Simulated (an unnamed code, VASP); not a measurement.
# K2Rb5Tl in two plane-wave programs

One calculation is typed for both programs; each brings its own data sets and cutoff. How far apart do they land? The cell is invented: As first built, before any earlier steps moved the atoms (in the runner's words): it takes the KRb3 structure with some of its atoms replaced by other elements, volume scaled by an estimate. It may not be a known or stable phase. The structure shown is frame 200 of VASP's trajectory.

Main program and level: unnamed code; plane waves, with VASP 6.6.1 beside it; single point at PBEsol.

In doubt: too few empty bands were carried, so the values of those runs are not to be relied on.

### Step 1. The starting structure

The cell holds 32 atoms: 4 Tl, 20 Rb and 8 K. Cell: a = 12.924 Å, b = 12.966 Å, c = 18.307 Å, α = 90.0°, β = 134.9°, γ = 90.0°. It derives from K2Rb5Tl. As first built, before any earlier steps moved the atoms (in the runner's words): sites of the KRb3 structure (space group 221) filled with other elements, volume scaled by an estimate.

### Step 2. VASP: dynamics, PBEsol

This run makes the geometry at which the two programs are then compared.

Lines of VASP's logs that name or quote its potential files are left out.

Input file INCAR:

```
SYSTEM = K2Rb5Tl
PREC = Normal
ENCUT = 220
EDIFF = 1E-04
NELM = 120
ISMEAR = -1
SIGMA = 0.1723
LREAL = Auto
ALGO = VeryFast
GGA = PS
LWAVE = .FALSE.
LCHARG = .FALSE.
NCORE = 4
IBRION = 0
NSW = 200
POTIM = 2
TEBEG = 2000
TEEND = 2000
ISYM = 0
ISIF = 2
NELMIN = 4
MAXMIX = 40
NBLOCK = 1
RANDOM_SEED = 489093 0 0
NWRITE = 1
MDALGO = 1
ANDERSEN_PROB = 0.1
```

Input file POSCAR:

```
K2Rb5Tl
1.0
    0.0000000000      0.0000000000     12.9241795158
    9.1683235258     -9.1683235258      0.0000000000
    9.1683235258      9.1683235258    -12.9241795158
Tl Rb K
4 20 8
Direct
    0.0000000000      0.0000000000      0.0000000000
    0.0000000000      0.0000000000      0.5000000000
    0.5000000000      0.5000000000      0.0000000000
    0.5000000000      0.5000000000      0.5000000000
    0.2500000000      0.7500000000      0.0000000000
    0.2500000000      0.7500000000      0.5000000000
    0.7500000000      0.2500000000      0.0000000000
    0.7500000000      0.2500000000      0.5000000000
    0.2500000000      0.2500000000      0.0000000000
    0.2500000000      0.2500000000      0.5000000000
    0.7500000000      0.7500000000      0.0000000000
    0.7500000000      0.7500000000      0.5000000000
    0.0000000000      0.0000000000      0.2500000000
    0.0000000000      0.0000000000      0.7500000000
    0.5000000000      0.5000000000      0.2500000000
    0.5000000000      0.5000000000      0.7500000000
    0.5000000000      0.0000000000      0.2500000000
    0.5000000000      0.0000000000      0.7500000000
    0.0000000000      0.5000000000      0.2500000000
    0.0000000000      0.5000000000      0.7500000000
    0.5000000000      0.0000000000      0.0000000000
    0.5000000000      0.0000000000      0.5000000000
    0.0000000000      0.5000000000      0.0000000000
    0.0000000000      0.5000000000      0.5000000000
    0.2500000000      0.2500000000      0.2500000000
    0.2500000000      0.2500000000      0.7500000000
    0.7500000000      0.7500000000      0.2500000000
    0.7500000000      0.7500000000      0.7500000000
    0.2500000000      0.7500000000      0.2500000000
    0.2500000000      0.7500000000      0.7500000000
    0.7500000000      0.2500000000      0.2500000000
    0.7500000000      0.2500000000      0.7500000000
```

Input file KPOINTS:

```
Automatic mesh
0
Gamma
1 1 1
0 0 0
```

PAW data sets: Tl, Rb_pv and K_pv (PBE family, release 64).

Command:

```
$ mpirun -np 4 vasp_gam
```

Numbers of over 12 decimals in the logs are rounded to 6 here.

Output:

```text
[banner, memory and clock lines left out]
running    4 mpi-ranks, on    1 nodes
[...]
|                                                                             |
|               ----> ADVICE to this user running VASP <----                  |
|                                                                             |
|     You enforced a specific xc type in the INCAR file but a different       |
|     [... a line on the potential file left out ...]
|     I HOPE YOU KNOW WHAT YOU ARE DOING!                                     |
|                                                                             |

 LDA part: xc-table for (Slater+PW92), standard interpolation
 POSCAR, INCAR and KPOINTS ok, starting setup
[...]
prediction of wavefunctions initialized - no I/O
 entering main loop
       N       E                     dE             d eps       ncg     rms          rms(c)
RMM:   1     0.186190175421E+04    0.18619E+04   -0.45718E+04   124   0.629E+02
[...]
190 T=  1730. E= -.28809601E+02 F= -.35743109E+02 E0= -.34593623E+02  EK= 0.69335E+01 SP= 0.00E+00 SK= 0.00E+00
    191 T=  1649. E= -.29117115E+02 F= -.35724021E+02 E0= -.34574528E+02  EK= 0.66069E+01 SP= 0.00E+00 SK= 0.00E+00
    192 T=  1915. E= -.28024167E+02 F= -.35698218E+02 E0= -.34548852E+02  EK= 0.76741E+01 SP= 0.00E+00 SK= 0.00E+00
    193 T=  1759. E= -.28624587E+02 F= -.35671896E+02 E0= -.34522680E+02  EK= 0.70473E+01 SP= 0.00E+00 SK= 0.00E+00
    194 T=  1781. E= -.28518736E+02 F= -.35654151E+02 E0= -.34505035E+02  EK= 0.71354E+01 SP= 0.00E+00 SK= 0.00E+00
    195 T=  1669. E= -.28934852E+02 F= -.35622031E+02 E0= -.34473136E+02  EK= 0.66872E+01 SP= 0.00E+00 SK= 0.00E+00
    196 T=  1725. E= -.28686107E+02 F= -.35599630E+02 E0= -.34450917E+02  EK= 0.69135E+01 SP= 0.00E+00 SK= 0.00E+00
    197 T=  1469. E= -.29699102E+02 F= -.35583542E+02 E0= -.34435078E+02  EK= 0.58844E+01 SP= 0.00E+00 SK= 0.00E+00
    198 T=  1559. E= -.29321382E+02 F= -.35570357E+02 E0= -.34422206E+02  EK= 0.62490E+01 SP= 0.00E+00 SK= 0.00E+00
    199 T=  1528. E= -.29441439E+02 F= -.35562905E+02 E0= -.34415173E+02  EK= 0.61215E+01 SP= 0.00E+00 SK= 0.00E+00
    200 T=  1448. E= -.29739758E+02 F= -.35541806E+02 E0= -.34393976E+02  EK= 0.58020E+01 SP= 0.00E+00 SK= 0.00E+00
[...]
prediction of wavefunctions
 wavefunctions rotated
```

Hardware: 4 MPI ranks of AMD EPYC 7R43 (Zen 3), shared host.

OUTCAR, selected parts (step 2):

```text
  Total        7.0167302      6.0762667      7.8877971      0.6509644     -0.7686866     -1.4665673
  in kB        5.1740726      4.4805835      5.8163894      0.4800152     -0.5668225     -1.0814333
  external PRESSURE =       5.1570152 kB  Pullay stress =       0.0000000 kB

 POSITION                                       TOTAL-FORCE (eV/Angst)
 -----------------------------------------------------------------------------------
      9.17005      8.81860     -0.02139         0.103096     -0.001503      0.022184
      5.45271      4.06328     -6.53600        -0.029374     -0.078172     -0.021565
      4.85591     -4.07072      6.65263         0.132220     -0.636681     -0.468221
      8.44278     -0.62495      0.01332        -0.000685      0.086728     -0.114321
     15.31377      2.30090     -9.42858         0.268931      0.393404      0.269311
     11.39368     -2.93189     -2.76364        -0.363316      0.440834     -0.238925
     12.14999      5.99475     -3.65277        -0.366331      0.312559      0.373309
      6.77812      2.28778      2.90837        -0.049275      0.076058     -0.005426
      2.60926     -2.03926      3.45161        -0.126981     -0.358188     -0.313697
      6.53145      2.61125     -3.01436         0.338581      0.147839     -0.185421
      6.99080     -6.48190     10.04267         0.183277      0.028419     -0.579958
     11.29616     -3.04287      3.72106         0.393775      0.333491     -0.132468
      2.59691      2.40296     -3.11739        -0.381195     -0.260927     -0.269969
     15.88004     -1.86775     -9.65060         0.114738     -0.270315      0.069578
[...]
-----------------------------------------------------------------------------------
    total drift:                               -0.007551     -0.002512      0.000895

  FREE ENERGIE OF THE ION-ELECTRON SYSTEM (eV)
  ---------------------------------------------------
  free  energy   TOTEN  =       -35.5418057724 eV

  energy  without entropy=      -33.2461453041  energy(sigma->0) =      -34.39397554

[... 3 further parts left out ...]
[key lines of the parts left out:]
E-fermi :  -0.8593
```

The gap is under twice the smearing width, so the edge states are partly filled and the run can't tell a small gap from a semimetal. The data set Tl keeps the semicore shell frozen, which is cheaper and a little less accurate.

### Step 3. The unnamed code: single point, PBEsol

The unnamed code runs on its default PAW (the set named soft_2) files.

The same cell, functional, mesh and smearing now go to the unnamed code, which takes its cutoff from its data sets.

Input file input.yaml:

```yaml
crystal:
  lattice:
    - [0.0, 0.0, 12.92418]
    - [9.168324, -9.168324, 0.0]
    - [9.168324, 9.168324, -12.92418]
  atoms:
    - { symbol: Tl, position: [0.9793664284, 0.0191668074, 0.9810215586] }
    - { symbol: Tl, position: [0.0132419387, 0.0757735547, 0.5189604447] }
    - { symbol: Tl, position: [0.5575640161, 0.4868191286, 0.0428211852] }
    - { symbol: Tl, position: [0.4273804176, 0.4945138992, 0.4263497178] }
    - { symbol: Rb, position: [0.2310961709, 0.7096645472, 0.9606265551] }
    - { symbol: Rb, position: [0.2476337506, 0.7812534766, 0.4614687483] }
    - { symbol: Rb, position: [0.7069030448, 0.3356797273, 0.9895341286] }
    - { symbol: Rb, position: [0.7194477601, 0.2448833615, 0.4944146826] }
    - { symbol: Rb, position: [0.2981509979, 0.2535095291, 0.0310852343] }
    - { symbol: Rb, position: [0.265368131, 0.2137901104, 0.4986025799] }
    - { symbol: Rb, position: [0.8047983158, 0.7347419223, 0.0277532731] }
    - { symbol: Rb, position: [0.7380122493, 0.7819876348, 0.4500979677] }
    - { symbol: Rb, position: [0.0314646323, 0.0105772876, 0.2726708829] }
    - { symbol: Rb, position: [0.0174599701, 0.9678862244, 0.7641686201] }
    - { symbol: Rb, position: [0.5196880927, 0.4742312226, 0.2553854445] }
    - { symbol: Rb, position: [0.4325203259, 0.5012534461, 0.7084343878] }
    - { symbol: Rb, position: [0.5144827303, 0.0354348843, 0.2314124697] }
    - { symbol: Rb, position: [0.4480058938, 0.9451512621, 0.7339167988] }
    - { symbol: Rb, position: [0.9772099573, 0.4775732184, 0.275251071] }
    - { symbol: Rb, position: [0.9863519348, 0.4420396247, 0.7510126715] }
    - { symbol: Rb, position: [0.5046602065, 0.0135378996, 0.0287089276] }
    - { symbol: Rb, position: [0.5244575672, 0.9774508951, 0.539949668] }
    - { symbol: Rb, position: [0.9701805737, 0.49855677, 0.981910107] }
    - { symbol: Rb, position: [0.0674430566, 0.4568246279, 0.5261129297] }
    - { symbol: K, position: [0.207204597, 0.2490067323, 0.2677830321] }
    - { symbol: K, position: [0.291923751, 0.269854174, 0.785155662] }
    - { symbol: K, position: [0.6970067085, 0.7002856793, 0.2448960137] }
    - { symbol: K, position: [0.8926665271, 0.7596788682, 0.878316255] }
    - { symbol: K, position: [0.2670077996, 0.7083179543, 0.2386063691] }
    - { symbol: K, position: [0.2734874912, 0.6760668089, 0.7812464361] }
    - { symbol: K, position: [0.7354019396, 0.3171694085, 0.234697214] }
    - { symbol: K, position: [0.740975793, 0.2356320523, 0.7687641711] }
hamiltonian:
  xc: pbesol
  pseudopotentials: { kind: paw }
kpoints:
  mp_grid: { grid: [1, 1, 1] }
scf:
  occupations: { method: fermi_dirac, width: 0.1723 }
  n_extra_bands: 12
output:
  forces: true
  stress: true
  eigenvalues: true
```

Command:

```
$ dft run input.yaml --threads 8 --pin off --max-ram 18432MiB --backend cpu --events-out ev --progress --plain --runs-dir out
```

Output:

```text
scf.n_extra_bands = 12 over 152 filled bands (N_el = 304.0): the run solves 164 bands
Engine: dft, aarch64-unknown-linux-gnu
Pseudopotentials: kind: paw
Pseudopotential: Tl, paw, valence charge 13, recommended cutoff 420 eV (normal), Tl.paw
Pseudopotential: Rb, paw, valence charge 9, recommended cutoff 420 eV (normal), Rb.paw
Pseudopotential: K, paw, valence charge 9, recommended cutoff 420 eV (normal), K.paw
Functional definition: PBEsol
  exchange = pbesol_x
  correlation = pbesol_c
Crystal: 32 atoms, lattice volume = 2172.766 Å³
Basis set: ecut = 420 eV, 42491 PW (Γ), exchange–correlation on 180×180×250 points (8 copies of the dense FFT grid, shifted against one another)
Bands: 164, of which v1, the nominal top of the filled ones, is band 152 counted from 1 (151 counted from 0)
Symmetry: 1 space group operations
Space group: P1 (ITA 1), of the structure as read, at distance tolerance 1.3e-4 Å
k-points: 1
Non-local potential: Tl, projectors of the file, l = 0: 2, l = 1: 2, l = 2: 2, l = 3: 1
Non-local potential: Rb, projectors of the file, l = 0: 3, l = 1: 2, l = 2: 2
Non-local potential: K, projectors of the file, l = 0: 3, l = 1: 2, l = 2: 2
PAW form: soft (Blöchl's): semilocal exchange-correlation on the pseudo side does not see the compensation charge
PAW frozen core: Tl, regenerated for the run's functional, and the local potential with it (the file was generated under x = pbe(κ = 0.804, μ = 0.219515), c = pbe(β = 0.066725))
PAW frozen core: Rb, regenerated for the run's functional, and the local potential with it (the file was generated under x = pbe(κ = 0.804, μ = 0.219515), c = pbe(β = 0.066725))
PAW frozen core: K, regenerated for the run's functional, and the local potential with it (the file was generated under x = pbe(κ = 0.804, μ = 0.219515), c = pbe(β = 0.066725))
PAW one-centre angular grid: Tl, 590 points (default); XC on 64 Gauss nodes
PAW one-centre angular grid: Rb, 110 points (default); XC on 64 Gauss nodes
PAW one-centre angular grid: K, 110 points (default); XC on 64 Gauss nodes
Initial density: superposition of atomic densities (neutral atoms: chi_scale 0, normalization atom), corrected by the library's trained network
Initial wavefunctions: pseudopotential atomic-orbital guess
Functional: x = pbesol(κ = 0.804, μ = 0.123457), c = pbesol(β = 0.046)
SCF iter   1: F=—  HF=-121646.955357 eV  |F-HF|=—  |Δ(HF+E_count)|=         —  Δρ=1.41e-3  dr2=2.12e-1  ethr=1.77e-3  ⟨swp⟩=7.0  Hψ=605  notcnv=0
preconditioner: auto → Kerker (q_TF=auto, 1.966 Å⁻¹)  [metal: Δε(μ)=0.096 eV  Ē_g=1.221 eV  σ=0.172 eV  W_gap=0.14  n_scr=256 (ndim 8)  ℏωp=4.5 eV  f_vac=0.005  D(μ)=22.98/eV (n_scr^D=92)]
SCF iter   2: F=—  HF=-121646.961806 eV  |F-HF|=—  |Δ(HF+E_count)|=   6.45e-3  Δρ=8.90e-4  dr2=1.28e-1  ethr=6.97e-5  ⟨swp⟩=2.0  Hψ=214  notcnv=0
SCF iter   3: F=—  HF=-121646.948337 eV  |F-HF|=—  |Δ(HF+E_count)|=   1.35e-2  Δρ=2.80e-4  dr2=1.41e-2  ethr=4.19e-5  ⟨swp⟩=2.0  Hψ=181  notcnv=0
SCF iter   4: F=—  HF=-121646.946549 eV  |F-HF|=—  |Δ(HF+E_count)|=   1.79e-3  Δρ=1.13e-4  dr2=1.38e-3  ethr=4.64e-6  ⟨swp⟩=3.0  Hψ=193  notcnv=0
SCF iter   5: F=—  HF=-121646.946435 eV  |F-HF|=—  |Δ(HF+E_count)|=   1.14e-4  Δρ=4.25e-5  dr2=2.49e-4  ethr=4.55e-7  ⟨swp⟩=2.0  Hψ=196  notcnv=0
SCF iter   6: F=—  HF=-121646.946312 eV  |F-HF|=—  |Δ(HF+E_count)|=   1.23e-4  Δρ=1.60e-5  dr2=3.49e-5  ethr=8.20e-8  ⟨swp⟩=3.0  Hψ=290  notcnv=0
SCF iter   7: F=—  HF=-121646.946622 eV  |F-HF|=—  |Δ(HF+E_count)|=   3.10e-4  Δρ=7.07e-6  dr2=4.41e-6  ethr=1.15e-8  ⟨swp⟩=2.0  Hψ=216  notcnv=0
SCF iter   8: F=—  HF=-121646.946621 eV  |F-HF|=—  |Δ(HF+E_count)|=   4.64e-7  Δρ=2.67e-6  dr2=6.41e-7  ethr=1.45e-9  ⟨swp⟩=2.0  Hψ=300  notcnv=0
SCF iter   9: F=—  HF=-121646.946621 eV  |F-HF|=—  |Δ(HF+E_count)|=   3.44e-8  Δρ=9.30e-7  dr2=1.16e-7  ethr=2.11e-10  ⟨swp⟩=3.0  Hψ=300  notcnv=0
SCF iter  10: F=-121646.946621 eV  HF=-121646.946621 eV  |F-HF|=4.71e-9  |Δ(HF+E_count)|=   6.90e-9  Δρ=3.52e-7  dr2=1.24e-8  ethr=3.29e-11  ⟨swp⟩=4.0  Hψ=493  notcnv=0
WARN: the bands leave out some 2.517e-2 electrons a cell, over the threshold 1e-3 (by scf.eigensolver.empty_state_threshold): the first level above them, at 3.7660 eV, would hold 6.585e-3 of 2 at k-index 0, k = (0.0000, 0.0000, 0.0000) — raise scf.n_extra_bands (try 197 bands in all)
SCF 1 converged in 10 iterations: F = -121646.946621 eV  dr2 = 1.24e-8
  greatest PAW one-centre occupation: 0.988 electrons in one spin orbital (limit 2), on the K atom at site 27 (counted from 0), in its partial waves of l = 0
SCF converged after 10 iterations
Free energy (F): -121646.946621 eV
Harris-Foulkes:  -121646.946621 eV  (|F-HF|=4.71e-9)
Internal energy: -121644.677967 eV  (E = F + TS)
E sigma→0 (E₀):  -121645.812294 eV
Entropy (-TS):   -2.268654 eV (-70.895 meV/atom)
Fermi energy:    2.781666 eV
--- Per-component energies (eV) ---
  E_band       = -3641.887616
  E_kinetic    = 7174.261019
  E_local      = -26010.961975  (includes V_loc(G=0)·N_el)
  E_nonlocal   = 4895.359463
  E_hartree    = 8472.359053
  E_xc         = -4529.349338
  E_vxc        = -4552.315592  (∫ρ·V_xc dr)
  E_paw        = -97550.499869  (= ΣΔE_a)
  E_vpaw       = -2092.947987  (= ΣTr[D̂ρ^β])
  E_aug_tail   = 0.000085  (compensation charges beyond the density's cutoff)
  E_ewald      = -14099.335961
  E_core_change = 3.489556  (= ΣΔE_core)
  E_smearing   = -2.268654  (= −TS)
  E_closure    = 0.000000  (closes the sum)
  Σ components = -121646.946621   (vs F -121646.946621, Δ=0.00e0)
--- Forces (eV/Å), atoms counted from 1 ---
  atom   1  Tl     0.09764875    -0.00122666     0.02413165
  atom   2  Tl    -0.02679197    -0.08029087    -0.02023413
  atom   3  Tl     0.13469267    -0.62451051    -0.46561376
  atom   4  Tl    -0.00606884     0.08348760    -0.11393653
  atom   5  Rb     0.26598022     0.38967964     0.26800785
  atom   6  Rb    -0.36089569     0.43668530    -0.23560037
  atom   7  Rb    -0.35724452     0.31357284     0.36570053
  atom   8  Rb    -0.05003564     0.07580476    -0.00342671
  atom   9  Rb    -0.12402950    -0.35796546    -0.30970674
  atom  10  Rb     0.33591024     0.14417946    -0.18407876
  atom  11  Rb     0.18087108     0.02505834    -0.57390572
  atom  12  Rb     0.39071253     0.33071527    -0.12919139
  atom  13  Rb    -0.37734346    -0.25931409    -0.26817202
  atom  14  Rb     0.11504383    -0.26923651     0.06817824
  atom  15  Rb     0.09865662     0.00515873    -0.38593050
  atom  16  Rb     0.32499277     0.02603977     0.75790222
  atom  17  Rb     0.12761318     0.42482561    -0.35144476
  atom  18  Rb     0.26505753     0.02680539    -0.16338493
  atom  19  Rb     0.33863007    -0.33362908     0.59315962
  atom  20  Rb     0.04452553    -0.25281277    -0.05567465
  atom  21  Rb    -0.31900949    -0.02678309     0.48975911
  atom  22  Rb     0.06892825     0.01428871     0.45281868
  atom  23  Rb    -0.16843811     0.45398664     0.08960436
  atom  24  Rb    -0.19548512    -0.17167111    -0.62024848
  atom  25  K     -0.10334974    -0.31016345     0.47837008
  atom  26  K     -0.23054156     0.14434857    -0.10007474
  atom  27  K     -0.17968329    -0.30870857     0.47363885
  atom  28  K     -0.11737499    -0.64032826    -0.13302831
  atom  29  K      0.14228623    -0.08263335     0.03819144
  atom  30  K      0.08571715    -0.03559387     0.08395610
  atom  31  K     -0.37450814     0.69814933    -0.06486938
  atom  32  K     -0.02645504     0.16207492    -0.00488063
  max |Σ_I F_I| component: 1.62e-5 eV/Å
--- Stress (GPa, compression-positive) ---
        0.495837       0.046244      -0.108882
        0.046244       0.428916      -0.054297
       -0.108882      -0.054297       0.557246
  P = ⅓ Tr σ = 0.4940 GPa (4.940 kbar)
--- Band table (eV) ---
  k-point 0: bands = [... 148 lower, 2.4069, 2.6250, 2.6477, 2.6850, 2.8140, 2.9181, 2.9779, 3.1316, ... 8 higher]
```

It took 5.7 s on 8 threads of Arm Neoverse V2, shared host; peak memory 1.9 GiB.

The run ends at a pressure of 0.49 GPa, with forces up to 0.83 eV/Å.

### Step 4. Differences

Known differences besides the potentials themselves: the data sets hold 304 valence electrons in the unnamed code (default PAW (the set named soft_2) files) and 208 in VASP; the cutoff is 420 eV in the unnamed code and 220 eV in VASP (PREC = Normal, projectors in real space); the unnamed code makes its cores anew for this functional, VASP keeps those of its PBE data sets; VASP leaves aspherical gradient terms in its spheres out (LASPH is not set), the unnamed code keeps them; the unnamed code's log warns that its bands leave out some electrons. Total energies have different zeros and are not compared.

Forces on 7 of the 32 atoms, those with the largest forces and the largest differences (eV/Å; atoms numbered as in POSCAR):

```tsv
atom	unnamed code x, y, z	VASP x, y, z
Tl3	0.135, -0.625, -0.466	0.132, -0.637, -0.468
Rb6	-0.361, 0.437, -0.236	-0.363, 0.441, -0.239
Rb16	0.325, 0.026, 0.758	0.334, 0.031, 0.773
Rb19	0.339, -0.334, 0.593	0.354, -0.335, 0.610
Rb24	-0.195, -0.172, -0.620	-0.204, -0.177, -0.632
K28	-0.117, -0.640, -0.133	-0.126, -0.648, -0.136
K31	-0.375, 0.698, -0.065	-0.384, 0.713, -0.072
```

The forces differ by 5.4 meV/Å r.m.s., which is 1.8 % of the r.m.s. force of 0.30 eV/Å (both taken over all components). VASP's last cycles still show a density residual of 5e-03, so its state may not be settled.

### Step 5. Summary of results

```json
{
 "r.m.s. force difference (single point, PBEsol)": "1.8 % of the r.m.s. force"
}
```

What this shows: The r.m.s. force difference is 1.8 % of the r.m.s. force (single point, PBEsol), within the 3 % picked in this series as the mark of a large difference. Such differences can come from data sets, numerical settings and the points named under the comparisons, not from the functional's error against experiment.

[Lines on the potential files, build, host, timing and source positions are cut from VASP's logs without a mark.]

[Logs are printed without paths, hosts, clocks, repeated set-up lines and the standing remarks that a program may print on its own settings, such as how far it seeks lower states.]

[Hosts, paths, dates, database ids (printed as entryN), source tags and the programs' standing remarks are cut or masked in the printed files.]

[The remark on too few empty bands rests on warnings of the unnamed-code runs; the VASP runs of these pairs gave none.]
